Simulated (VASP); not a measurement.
# TaCuN2 (R-3m) in VASP: a series of runs, part 2 of 2

VASP 6.6.1.

## 6. Single point, PBEsol (12.56 Å³/atom)

This run uses another cell than the first one, of 12.56 Å³/atom.

Contents of INCAR:

```
SYSTEM = TaCuN2
PREC = Accurate ; ENCUT = 520
EDIFF = 1E-6 ; ISMEAR = 0
SIGMA = 0.02 ; LREAL = .False.
LASPH = .True. ; NELM = 60
ALGO = Normal ; ISIF = 2
LWAVE = .False. ; LCHARG = .False.
GGA = PS ; NBANDS = 24
```

Contents of KPOINTS:

```
regular mesh
0
Gamma
  12 12 12
  0 0 0
```

Contents of POSCAR:

```
TaCuN2
1.0
    1.5790374407      0.9116576915      5.8173160981
   -1.5790374407      0.9116576915      5.8173160981
    0.0000000000     -1.8233153829      5.8173160981
Ta Cu N
1 1 2
Direct
    0.5000000000      0.5000000000      0.5000000000
    0.0000000000      0.0000000000      0.0000000000
    0.1060678154      0.1060678154      0.1060678154
    0.8939321846      0.8939321846      0.8939321846
```

Potentials or basis: VASP PAW PBE potentials, release 64 (Ta_pv, Cu, N).

The run is started by

```console
> cat potpaw_PBE.64/Ta_pv/POTCAR potpaw_PBE.64/Cu/POTCAR potpaw_PBE.64/N/POTCAR > POTCAR
> mpirun -np 1 vasp_std > vasp.out
```

OUTCAR:

```text
SYSTEM = TaCuN2
   PREC = Accurate
   ENCUT = 520
   EDIFF = 1E-6
   ISMEAR = 0
   LREAL = .False.
   LASPH = .True.
   NELM = 60
   ISIF = 2
   GGA = PS

 ion  position               nearest neighbor table
   1  0.500  0.500  0.500-   3 2.11   3 2.11   4 2.11   4 2.11   3 2.11   4 2.11
   2  0.000  0.000  0.000-   3 1.85   4 1.85
   3  0.106  0.106  0.106-   2 1.85   1 2.11   1 2.11   1 2.11
   4  0.894  0.894  0.894-   2 1.85   1 2.11   1 2.11   1 2.11

  LATTYP: Found a trigonal (rhomboedric) cell.
 ALAT       =     6.0963633070
 COS(alpha) =     0.8658245161

  Lattice vectors:

 A1 = (   1.5790374407,   0.9116576915,   5.8173160981)
 A2 = (  -1.5790374407,   0.9116576915,   5.8173160981)
 A3 = (   0.0000000000,  -1.8233153829,   5.8173160981)

Analysis of symmetry for initial positions (statically):
=====================================================================
 Subroutine PRICEL returns:
 Original cell was already a primitive cell.

 Routine SETGRP: Setting up the symmetry group for a
 trigonal (rhombohedral) supercell.

 Subroutine GETGRP returns: Found 12 space group operations
 (whereof 12 operations were pure point group operations)
 out of a pool of 12 trial point group operations.

The static configuration has the point symmetry D_3d.

Analysis of symmetry for dynamics (positions and initial velocities):
=====================================================================
 Subroutine PRICEL returns:
 Original cell was already a primitive cell.

 Routine SETGRP: Setting up the symmetry group for a
 trigonal (rhombohedral) supercell.

 Subroutine GETGRP returns: Found 12 space group operations
 (whereof 12 operations were pure point group operations)
 out of a pool of 12 trial point group operations.

The dynamic configuration has the point symmetry D_3d.

[... 119 lines left out ...]
   IALGO  =     38    algorithm
   IMIX   =      4    mixing-type and parameters
     AMIX     =   0.40;   BMIX     =  1.00
     AMIX_MAG =   1.60;   BMIX_MAG =  1.00
  volume/ion in A,a.u.               =      12.56        84.77
  Fermi-wavevector in a.u.,A,eV,Ry     =   1.408506  2.661691 26.992460  1.983890
  Thomas-Fermi vector in A             =   2.530657
   LORBIT       =      0    0 simple, 1 ext, 2 COOP (PROOUT), +10 PAW based schemes
   GGA     = PS    functional components
   LHFCALC =     F    Hartree Fock is set to
   AEXX    =    0.0000 exact exchange contribution
   IVDW    =     0    specifies the selected vdW correction
   LEPSILON=     F    determine dielectric tensor
   LRPA    =     F    only Hartree local field effects (RPA)
 non-spin polarized calculation
 Gauss-broadening in eV      SIGMA  =   0.02
  energy-cutoff  :      520.00
  volume of cell :       50.25
 maximum number of plane-waves:      1372
 NGX is ok and might be reduce to    48
   NGX = 23   NGY = 23   NGZ = 23

 number of electron      32.0000001 magnetization

 Free energy of the ion-electron system (eV)
  ---------------------------------------------------
  ext. energy  EPLUGINS =         0.00000000
  ---------------------------------------------------
  free energy    TOTEN  =       -36.46375244 eV

  energy without entropy =      -36.46375244  energy(sigma->0) =      -36.46375244

 E-fermi :   5.1170     XC(G=0): -11.6775

 val. band max:        4.8963283526   @ k =   0.5000   0.5000   0.5000
 cond. band min:       5.3341030082   @ k =   0.5000  -0.0000  -0.0000
 fundamental gap:      0.4377746557
 Fermi energy:         5.1170116179

 k-point     1 :       0.0000    0.0000    0.0000
  band No.  band energies     occupation
      1     -30.5698      2.00000
      2     -30.2639      2.00000
      3     -30.2639      2.00000
      4     -11.3049      2.00000
      5      -8.5633      2.00000
      6      -2.7305      2.00000
[... 637 lines left out ...]
     23      13.2786      0.00000
     24      14.4303      0.00000

 [... further k-points ...]

------------------------ aborting loop because EDIFF is reached ----------------------------------------

  FORCE on cell =-STRESS in cart. coord.  units (eV):
  Direction    XX          YY          ZZ          XY          YZ          ZX
  --------------------------------------------------------------------------------------
  -------------------------------------------------------------------------------------
  Total       -1.7442255     -1.7442255     -1.5754187      0.0000000     -0.0000000      0.0000000
  in kB      -55.6179616    -55.6179616    -50.2352342      0.0000000     -0.0000000      0.0000000
  external PRESSURE =     -53.8237191 kB  Pullay stress =       0.0000000 kB

 VOLUME and BASIS-vectors are now :
 -----------------------------------------------------------------------------
  energy-cutoff  :      520.00
  volume of cell :       50.25
      direct lattice vectors                 reciprocal lattice vectors
     1.579037441  0.911657691  5.817316098     0.316648603  0.182817156  0.057300193
    -1.579037441  0.911657691  5.817316098    -0.316648603  0.182817156  0.057300193
     0.000000000 -1.823315383  5.817316098     0.000000000 -0.365634313  0.057300193

 POSITION                                       TOTAL-FORCE (eV/Angst)
 -----------------------------------------------------------------------------------
      0.00000      0.00000      8.72597         0.000000     -0.000000      0.000000
      0.00000      0.00000      0.00000        -0.000000      0.000000      0.000000
      0.00000      0.00000      1.85109        -0.000000     -0.000000     -0.007071
      0.00000      0.00000     15.60086        -0.000000      0.000000      0.007071
 -----------------------------------------------------------------------------------
    total drift:                                0.000000     -0.000000      0.000000

  FREE ENERGIE OF THE ION-ELECTRON SYSTEM (eV)
  ---------------------------------------------------
  free  energy   TOTEN  =       -36.4637524425 eV

  energy  without entropy=      -36.4637524425  energy(sigma->0) =      -36.46375244
```

OSZICAR:

```text
N       E                     dE             d eps       ncg     rms          rms(c)
DAV:   1     0.263887987332E+03    0.26389E+03   -0.16290E+04  9400   0.167E+03
DAV:   2    -0.204090955547E+02   -0.28430E+03   -0.26208E+03 10008   0.401E+02
DAV:   3    -0.437939826266E+02   -0.23385E+02   -0.22333E+02 12024   0.113E+02
DAV:   4    -0.445718492562E+02   -0.77787E+00   -0.77518E+00 10248   0.214E+01
DAV:   5    -0.445992432451E+02   -0.27394E-01   -0.27383E-01 12392   0.401E+00    0.315E+01
DAV:   6    -0.416565502189E+02    0.29427E+01   -0.63082E+01 13256   0.152E+02    0.165E+01
DAV:   7    -0.364501565208E+02    0.52064E+01   -0.19712E+01 11248   0.106E+02    0.845E+00
DAV:   8    -0.365132673824E+02   -0.63111E-01   -0.21377E+00 14352   0.156E+01    0.395E+00
DAV:   9    -0.364650212900E+02    0.48246E-01   -0.18697E-01 12760   0.116E+01    0.414E-01
DAV:  10    -0.364639150677E+02    0.11062E-02   -0.17003E-02 13432   0.269E+00    0.212E-01
DAV:  11    -0.364639347658E+02   -0.19698E-04   -0.19655E-03 13768   0.122E+00    0.107E-01
DAV:  12    -0.364640802934E+02   -0.14553E-03   -0.20035E-03 13144   0.163E+00    0.143E-01
DAV:  13    -0.364637537631E+02    0.32653E-03   -0.82143E-04 12016   0.101E+00    0.182E-02
DAV:  14    -0.364637540886E+02   -0.32550E-06   -0.53548E-05 13544   0.123E-01    0.102E-02
DAV:  15    -0.364637527424E+02    0.13462E-05   -0.77635E-06 10552   0.506E-02    0.471E-03
DAV:  16    -0.364637524425E+02    0.29988E-06   -0.78418E-07  7072   0.275E-02
   1 F= -.36463752E+02 E0= -.36463752E+02  d E =-.134391E-55
```

It took 22 min on 1 thread of Oxide Virtual Turin-like, shared host; peak memory 0.45 GiB.

What came out:

| Item | Value |
| --- | --- |
| Free energy | -36.4638 eV |
| Pressure | -5.4 GPa |
| Largest force | 0.007 eV/Å |
| Band gap on the k mesh | 0.44 eV (least direct gap 0.82 eV) |

Forces on the atoms (eV/Å):
```
Ta   0.000  0.000  0.000
Cu   0.000  0.000  0.000
N    0.000  0.000 -0.007
N    0.000  0.000  0.007
```

Caveat: the cell stands under tension; the PAW data sets were made with another functional, which shifts forces and pressure a little; spin-orbit coupling is left out, which moves the levels of the heavy elements. A k mesh can miss the band edges.

## 7. The runs side by side

```tsv
cell	gap on the mesh (eV)	pressure (GPa)	largest force (eV/Å)
a = 5.903 Å, angles 29.1°, 4 atoms, atomic positions A	none	36.4	0.06
a = 5.939 Å, angles 29.3°, 4 atoms, atomic positions B	0.10	25.8	0.03
a = 5.977 Å, angles 29.5°, 4 atoms, atomic positions C	0.21	16.2	0.03
a = 6.015 Å, angles 29.7°, 4 atoms, atomic positions D	0.30	7.8	0.01
a = 6.096 Å, angles 30.0°, 4 atoms, atomic positions E	0.44	-5.4	0.01
```

Alike in all rows: task single point; level PBEsol; potentials or basis VASP PAW PBE potentials, release 64 (Ta_pv, Cu, N); no spin polarisation; k mesh 12 × 12 × 12; cutoff (eV) 520; smearing gaussian 0.02 eV.

Caveats: the PAW data sets were made with another functional, which shifts forces and pressure a little; spin-orbit coupling is left out, which moves the levels of the heavy elements; the cell stands under pressure (at least some runs); the cell stands under tension (at least some runs).

Total energies depend on the potentials used, so only differences within one code and one set of settings carry meaning.
